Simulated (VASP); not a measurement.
# BaLiSi in VASP: relaxation of the atoms with PBEsol

Aim: the relaxation of the atoms of BaLiSi with PBEsol.

Everything below comes from runs of VASP 6.6.1. Logs are shortened: lines on timing, memory, paths and dates and some standing lists are left out, and cuts for length are marked.

## Step 1: The cell of the first run

The cell holds a slab with vacuum, 9 atoms: a = 4.965 Å, b = 3.920 Å, c = 25.467 Å, α = 90.00°, β = 90.00°, γ = 90.00°.

## Step 2: Relaxation of the atoms, PBEsol

File INCAR:

```
SYSTEM = BaLiSi
  PREC = Accurate
  ENCUT = 520
  EDIFF = 1E-6
  ISMEAR = -1
  SIGMA = 0.05
  LREAL = .FALSE.
  LASPH = .TRUE.
  NELM = 60
  ALGO = Normal
  ISIF = 2
  LWAVE = .FALSE.
  LCHARG = .FALSE.
  LDIPOL = .TRUE.
  IDIPOL = 3
  DIPOL = 0.5 0.5 0.500
  GGA = PS
  IBRION = 2
  NSW = 65
  EDIFFG = -0.03
  KPAR = 4
```

File KPOINTS:

```
Automatic mesh
0
G
  6 8 1
  0 0 0
```

File POSCAR:

```
BaLiSi
1.0
    4.9653950683      0.0000000000      0.0000000000
    0.0000000000      3.9199290000      0.0000000000
    0.0000000000      0.0000000000     25.4670887173
Li Ba Si
3 3 3
Selective dynamics
Direct
    0.5628865000      0.5000000000      0.7251354450  T T T
    0.0628865000      0.5000000000      0.5562838610  T T T
    0.5628865000      0.5000000000      0.3874322770  F F F
    0.0628865000      0.0000000000      0.6688515840  T T T
    0.5628865000      0.0000000000      0.5000000000  T T T
    0.0628865000      0.0000000000      0.3311484160  F F F
    0.5628865000      0.5000000000      0.6125677230  T T T
    0.0628865000      0.5000000000      0.4437161390  F F F
    0.5628865000      0.5000000000      0.2748645550  F F F
```

Potentials or basis: VASP PAW PBE potentials, release 64 (Li_sv, Ba_sv, Si).

Launch:

```console
$ cat potpaw_PBE.64/Li_sv/POTCAR potpaw_PBE.64/Ba_sv/POTCAR potpaw_PBE.64/Si/POTCAR > POTCAR
$ mpirun -np 4 vasp_std > vasp.out
```

OUTCAR:

```text
SYSTEM = BaLiSi
   PREC = Accurate
   ENCUT = 520
   EDIFF = 1E-6
   ISMEAR = -1
   LREAL = .FALSE.
   LASPH = .TRUE.
   NELM = 60
   ISIF = 2
   GGA = PS
   IBRION = 2
   NSW = 65
   EDIFFG = -0.03

 ion  position               nearest neighbor table
   1  0.563  0.500  0.725-   7 2.87   4 3.47   4 3.47   4 3.47   4 3.47
   2  0.063  0.500  0.556-   8 2.87   7 2.87   7 2.87   5 3.47   5 3.47   5 3.47   5 3.47   4 3.47
                             4 3.47
   3  0.563  0.500  0.387-   9 2.87   8 2.87   8 2.87   6 3.47   6 3.47   6 3.47   6 3.47   5 3.47
                             5 3.47
   4  0.063  0.000  0.669-   1 3.47   1 3.47   1 3.47   1 3.47   7 3.47   7 3.47   7 3.47   7 3.47
                             2 3.47   2 3.47
   5  0.563  0.000  0.500-   2 3.47   8 3.47   2 3.47   8 3.47   2 3.47   8 3.47   2 3.47   8 3.47
                             7 3.47   3 3.47   7 3.47   3 3.47
   6  0.063  0.000  0.331-   9 3.47   9 3.47   9 3.47   9 3.47   3 3.47   3 3.47   3 3.47   3 3.47
                             8 3.47   8 3.47
   7  0.563  0.500  0.613-   1 2.87   2 2.87   2 2.87   4 3.47   4 3.47   4 3.47   4 3.47   5 3.47
                             5 3.47
   8  0.063  0.500  0.444-   2 2.87   3 2.87   3 2.87   5 3.47   5 3.47   5 3.47   5 3.47   6 3.47
                             6 3.47
   9  0.563  0.500  0.275-   3 2.87   6 3.47   6 3.47   6 3.47   6 3.47

  LATTYP: Found a simple orthorhombic cell.
 ALAT       =     3.9199290000
 B/A-ratio  =     1.2667053583
 C/A-ratio  =     6.4968239775

  Lattice vectors:

 A1 = (   0.0000000000,  -3.9199290000,   0.0000000000)
 A2 = (   4.9653950683,   0.0000000000,   0.0000000000)
 A3 = (   0.0000000000,   0.0000000000,  25.4670887173)

Analysis of symmetry for initial positions (statically):
=====================================================================
 Subroutine PRICEL returns:
 Original cell was already a primitive cell.

 Routine SETGRP: Setting up the symmetry group for a
 simple orthorhombic supercell.

 Subroutine GETGRP returns: Found  4 space group operations
 (whereof  2 operations were pure point group operations)
 out of a pool of  8 trial point group operations.

The static configuration has the point symmetry C_1h.
 The point group associated with its full space group is C_2v.

Analysis of symmetry for dynamics (positions and initial velocities):
=====================================================================
 Subroutine PRICEL returns:
 Original cell was already a primitive cell.

 Routine SETGRP: Setting up the symmetry group for a
 simple orthorhombic supercell.

 Subroutine GETGRP returns: Found  4 space group operations
 (whereof  2 operations were pure point group operations)
 out of a pool of  8 trial point group operations.

The dynamic configuration has the point symmetry C_1h.
 The point group associated with its full space group is C_2v.

Analysis of constrained symmetry for selective dynamics:
=====================================================================
 Subroutine PRICEL returns:
 Original cell was already a primitive cell.

 Routine SETGRP: Setting up the symmetry group for a
 simple orthorhombic supercell.

 Subroutine GETGRP returns: Found  4 space group operations
 (whereof  2 operations were pure point group operations)
 out of a pool of  8 trial point group operations.

The constrained configuration has the point symmetry C_1h.
 The point group associated with its full space group is C_2v.

 Subroutine INISYM returns: Found  4 space group operations
 (whereof  2 operations are pure point group operations),
 and found     1 'primitive' translations

----------------------------------------------------------------------------------------

                                     Primitive cell

  volume of cell :     495.6913

  direct lattice vectors                    reciprocal lattice vectors
     4.965395068  0.000000000  0.000000000     0.201393844  0.000000000  0.000000000
     0.000000000  3.919929000  0.000000000     0.000000000  0.255106661  0.000000000
     0.000000000  0.000000000 25.467088717     0.000000000  0.000000000  0.039266365

  length of vectors
     4.965395068  3.919929000 25.467088717     0.201393844  0.255106661  0.039266365

  position of ions in fractional coordinates (direct lattice)
     0.562886500  0.500000000  0.725135445
     0.062886500  0.500000000  0.556283861
     0.562886500  0.500000000  0.387432277
     0.062886500  0.000000000  0.668851584
     0.562886500  0.000000000  0.500000000
     0.062886500  0.000000000  0.331148416
     0.562886500  0.500000000  0.612567723
     0.062886500  0.500000000  0.443716139
     0.562886500  0.500000000  0.274864555

  ion indices of the primitive-cell ions
   primitive index   ion index
                 1           1
                 2           2
                 3           3
                 4           4
                 5           5
                 6           6
                 7           7
                 8           8
                 9           9

----------------------------------------------------------------------------------------

 KPOINTS: Automatic mesh

Automatic generation of k-mesh.
 Grid dimensions read from file:
 generate k-points for:    6    8    1

 Generating k-lattice:

  Cartesian coordinates                     Fractional coordinates (reciprocal lattice)
     0.033565641  0.000000000  0.000000000     0.166666667  0.000000000  0.000000000
     0.000000000  0.031888333  0.000000000     0.000000000  0.125000000  0.000000000
     0.000000000  0.000000000  0.039266365     0.000000000  0.000000000  1.000000000

  Length of vectors
     0.033565641  0.031888333  0.039266365

  Shift w.r.t. Gamma in fractional coordinates (k-lattice)
     0.000000000  0.000000000  0.000000000

 Subroutine IBZKPT returns following result:
 ===========================================

 Found     20 irreducible k-points:

 Following reciprocal coordinates:
            Coordinates               Weight
  0.000000  0.000000  0.000000      1.000000
  0.166667  0.000000  0.000000      2.000000
  0.333333  0.000000  0.000000      2.000000
  0.500000  0.000000  0.000000      1.000000
  0.000000  0.125000  0.000000      2.000000
  0.166667  0.125000  0.000000      4.000000
[... 12 lines left out ...]
  0.333333  0.500000  0.000000      2.000000
  0.500000  0.500000  0.000000      1.000000
   k-points           NKPTS =     20   k-points in BZ     NKDIM =     20   number of bands    NBANDS=     30
   number of dos      NEDOS =    301   number of ions     NIONS =      9
   total plane-waves  NPLWV = 230400
   dimension x,y,z NGX =    40 NGY =   30 NGZ =  192
   dimension x,y,z NGXF=    80 NGYF=   60 NGZF=  384
   ions per type =               3   3   3
   NGX,Y,Z   is equivalent  to a cutoff of  13.39, 12.72, 12.53 a.u.
   NGXF,Y,Z  is equivalent  to a cutoff of  26.78, 25.45, 25.07 a.u.
 SYSTEM =  BaLiSi
   PREC   = accura    normal or accurate (medium, high low for compatibility)
   ISTART =      0    job   : 0-new  1-cont  2-samecut
   ICHARG =      2    charge: 1-file 2-atom 10-const
   ISPIN  =      1    spin polarized calculation?
   LNONCOLLINEAR =      F non collinear calculations
   LSORBIT =      F    spin-orbit coupling
   LASPH  =      T    aspherical Exc in radial PAW
   ENCUT  =  520.0 eV  38.22 Ry    6.18 a.u.   9.23  7.29 47.35*2*pi/ulx,y,z
   NELM   =     60;   NELMIN=  2; NELMDL= -5     # of ELM steps
   EDIFF  = 0.1E-05   stopping-criterion for ELM
   LREAL  =      F    real-space projection
   EDIFFG = -.3E-01   stopping-criterion for IOM
   NSW    =     65    number of steps for IOM
   IBRION =      2    ionic relax: 0-MD 1-quasi-New 2-CG
   NFREE  =      1    steps in history (QN), initial steepest desc. (CG)
   ISIF   =      2    stress and relaxation
   ISYM   =      2    0-nonsym 1-usesym 2-fastsym
   POTIM  = 0.5000    time-step for ionic-motion
   TEBEG  =    0.0;   TEEND  =   0.0 temperature during run
   PSTRESS=    0.0 pullay stress
   NELECT =      51.0000    total number of electrons
   NUPDOWN=      -1.0000    fix difference up-down
   EMIN   =  10.00;   EMAX   =-10.00  energy-range for DOS
   EFERMI =   0.00;   METHOD = LEGACY
   ISMEAR =    -1;   SIGMA  =   0.05  broadening in eV -4-tet -1-fermi 0-gaus
   EFERMI_NEDOS =   21; number of points for ismear=-14 and -15
   IALGO  =     38    algorithm
   IMIX   =      4    mixing-type and parameters
     AMIX     =   0.40;   BMIX     =  1.00
     AMIX_MAG =   1.60;   BMIX_MAG =  1.00
  volume/ion in A,a.u.               =      55.08       371.68
  Fermi-wavevector in a.u.,A,eV,Ry     =   0.767116  1.449639  8.006582  0.588467
  Thomas-Fermi vector in A             =   1.867603
   LORBIT       =      0    0 simple, 1 ext, 2 COOP (PROOUT), +10 PAW based schemes
   GGA     = PS    functional components
   LHFCALC =     F    Hartree Fock is set to
   AEXX    =    0.0000 exact exchange contribution
   IVDW    =     0    specifies the selected vdW correction
   LEPSILON=     F    determine dielectric tensor
   LRPA    =     F    only Hartree local field effects (RPA)
 conjugate gradient relaxation of ions
 non-spin polarized calculation
  energy-cutoff  :      520.00
  volume of cell :      495.69
 maximum number of plane-waves:     13383
 NGX is ok and might be reduce to    40
   NGX = 19   NGY = 15   NGZ = 95

 dipolmoment           0.000000      0.000000      0.304276 electrons x Angstroem

--------------------------------------- Ionic step        1  -------------------------------------------

 number of electron      50.9999995 magnetization

 Free energy of the ion-electron system (eV)
  ---------------------------------------------------
  ext. energy  EPLUGINS =         0.00000000
  ---------------------------------------------------
  free energy    TOTEN  =       -28.30229201 eV

  energy without entropy =      -28.22777235  energy(sigma->0) =      -28.26503218

------------------------ aborting loop because EDIFF is reached ----------------------------------------

  FORCE on cell =-STRESS in cart. coord.  units (eV):
  Direction    XX          YY          ZZ          XY          YZ          ZX
  --------------------------------------------------------------------------------------
  -------------------------------------------------------------------------------------
  Total       -2.7997815     -2.0483749     -3.0878770      0.0000000      0.0000000      0.0000000
  in kB       -9.0494757     -6.6207732     -9.9806602      0.0000000      0.0000000      0.0000000
  external PRESSURE =      -8.5503030 kB  Pullay stress =       0.0000000 kB
[... 110 lines left out ...]
  FREE ENERGIE OF THE ION-ELECTRON SYSTEM (eV)
  ---------------------------------------------------
  free  energy   TOTEN  =       -28.3891563688 eV

  energy  without entropy=      -28.3234570924  energy(sigma->0) =      -28.35630673

[... ionic steps 4 to 11 ...]

--------------------------------------- Ionic step       12  -------------------------------------------

 number of electron      50.9999984 magnetization

------------------------ aborting loop because EDIFF is reached ----------------------------------------
[... 81 lines left out ...]
--------------------------------------- Ionic step       14  -------------------------------------------

 number of electron      50.9999989 magnetization

 dipolmoment           0.000000      0.000000     -0.175795 electrons x Angstroem

 Free energy of the ion-electron system (eV)
  ---------------------------------------------------
  ext. energy  EPLUGINS =         0.00000000
  ---------------------------------------------------
  free energy    TOTEN  =       -28.43583689 eV

  energy without entropy =      -28.37529530  energy(sigma->0) =      -28.40556610

 E-fermi :  -0.5764     XC(G=0):  -5.0435

 val. band max:       -0.5787770070   @ k =   0.5000   0.5000   0.0000
 cond. band min:      -0.5433547471   @ k =   0.5000   0.3750   0.0000
 fundamental gap:      0.0354222600
 Fermi energy:        -0.5764089012

 k-point     1 :       0.0000    0.0000    0.0000
  band No.  band energies     occupation
      1     -47.7259      2.00000
      2     -46.2687      2.00000
      3     -46.0422      2.00000
      4     -28.7925      2.00000
      5     -28.2473      2.00000
      6     -28.1229      2.00000
[... 649 lines left out ...]
     29      -0.0391      0.00004
     30       0.2388      0.00000

------------------------ aborting loop because EDIFF is reached ----------------------------------------

 vacuum level on the upper side and lower side of the slab       (xc-potential included)        -0.807         0.794

  FORCE on cell =-STRESS in cart. coord.  units (eV):
  Direction    XX          YY          ZZ          XY          YZ          ZX
  --------------------------------------------------------------------------------------
  -------------------------------------------------------------------------------------
  Total       -2.0209494     -1.2087269     -1.3559784      0.0000000      0.0000000      0.0000000
  in kB       -6.5321285     -3.9068567     -4.3828041      0.0000000      0.0000000      0.0000000
  external PRESSURE =      -4.9405964 kB  Pullay stress =       0.0000000 kB
[... 24 lines left out ...]
  FREE ENERGIE OF THE ION-ELECTRON SYSTEM (eV)
  ---------------------------------------------------
  free  energy   TOTEN  =       -28.4358368947 eV

  energy  without entropy=      -28.3752953020  energy(sigma->0) =      -28.40556610

 reached required accuracy - stopping structural energy minimisation

 vacuum level on the upper side and lower side of the slab         2.837         4.470
```

It took 12 min on 4 MPI ranks of Intel Xeon 6975P-C (Granite Rapids), shared host; peak memory 0.77 GiB.

What came out:

| Property | Result |
| --- | --- |
| Free energy | -28.4358 eV |
| Energy gained by relaxing | 14.8 meV/atom |
| Ionic steps | 14 |
| Band gap on the k mesh | zero (an odd number of electrons rules out a gap without spin polarisation) |

The path:
| step | energy change (eV) | largest force on free atoms (eV/Å) | pressure (GPa) |
| --- | --- | --- | --- |
| 1 | 0.0000 | 0.6156 | -0.86 |
| 2 | -0.0291 | 0.5428 | -0.83 |
| 3 | -0.0869 | 0.3071 | -0.75 |
| 4 | -0.0580 | 0.5555 | -0.49 |
| 5 | -0.0997 | 0.1410 | -0.67 |
| 6 | -0.1052 | 0.1307 | -0.67 |
| 7 | -0.1172 | 0.1004 | -0.65 |
| 8 | -0.1207 | 0.1473 | -0.60 |
| 9 | -0.1227 | 0.1020 | -0.62 |
| 10 | -0.1263 | 0.0626 | -0.61 |
| 11 | -0.1273 | 0.0649 | -0.60 |
| 12 | -0.1292 | 0.0599 | -0.58 |
| 13 | -0.1319 | 0.0502 | -0.52 |
| 14 | -0.1335 | 0.0241 | -0.49 |

Final structure:
```yaml
crystal:
  lattice:
    - [4.96540, 0.00000, 0.00000]
    - [0.00000, 3.91993, 0.00000]
    - [0.00000, 0.00000, 25.46709]
  atoms:
    - { symbol: Li, position: [0.56289, 0.50000, 0.72287] }
    - { symbol: Li, position: [0.06289, 0.50000, 0.54936] }
    - { symbol: Li, position: [0.56289, 0.50000, 0.38743] }
    - { symbol: Ba, position: [0.06289, 0.00000, 0.65410] }
    - { symbol: Ba, position: [0.56289, 0.00000, 0.49537] }
    - { symbol: Ba, position: [0.06289, 0.00000, 0.33115] }
    - { symbol: Si, position: [0.56289, 0.50000, 0.61151] }
    - { symbol: Si, position: [0.06289, 0.50000, 0.44372] }
    - { symbol: Si, position: [0.56289, 0.50000, 0.27486] }
```

Caveat: the cutoff is under 1.25 times the usual one of these potentials, so pressure, stress and relaxed cells hold a basis-set (Pulay) error; the PAW data sets were made with another functional, which shifts forces and pressure a little; spin-orbit coupling is left out, which moves the levels of the heavy elements.
